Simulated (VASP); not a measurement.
Set up this calculation in VASP 6.6.1, as the native input.

```
Task                   : single point
Functional             : PBEsol
Potentials or basis    : VASP PAW PBE potentials, release 64 (Y_sv, Se)
Cutoff                 : 520 eV
k mesh                 : 6 × 6 × 6
Occupations            : gaussian, width 0.1 eV
Spin                   : no spin polarisation
Dipole correction      : no
Further INCAR settings : ALGO = Normal; EDIFF = 1e-06; NBANDS = 16
```

The structure of YSe lies in POSCAR:

```
YSe
1.0
    0.0000000000      2.8269768663      2.8269768663
    2.8269768663      0.0000000000      2.8269768663
    2.8269768663      2.8269768663      0.0000000000
Y Se
1 1
Direct
    0.5000000000      0.5000000000      0.5000000000
    0.0000000000      0.0000000000      0.0000000000
```

The input as run:

INCAR

```
PREC = Accurate ; ENCUT = 520
EDIFF = 1E-6 ; ISMEAR = 0
SIGMA = 0.1 ; LREAL = False
LASPH = True ; NELM = 100
ALGO = Normal ; ISIF = 2
LWAVE = False ; LCHARG = False
GGA = PS ; NBANDS = 16
```

KPOINTS

```
Automatic mesh
0
Gamma
  6 6 6
```

Potentials or basis: VASP PAW PBE potentials, release 64 (Y_sv, Se).

Run with:

```bash
$ cat potpaw_PBE.64/Y_sv/POTCAR potpaw_PBE.64/Se/POTCAR > POTCAR
$ mpirun -np 1 vasp_std > vasp.out
```

It gave:

```
Pressure               : 1.8 GPa
Band gap on the k mesh : none (metal or under the smearing width)
```

Caveat: the PAW data sets were made with another functional, which shifts forces and pressure a little.

It took 10 s on 1 thread of AMD EPYC 9R45 96-Core Processor (Zen 5), on a shared host, peak memory 0.15 GiB.
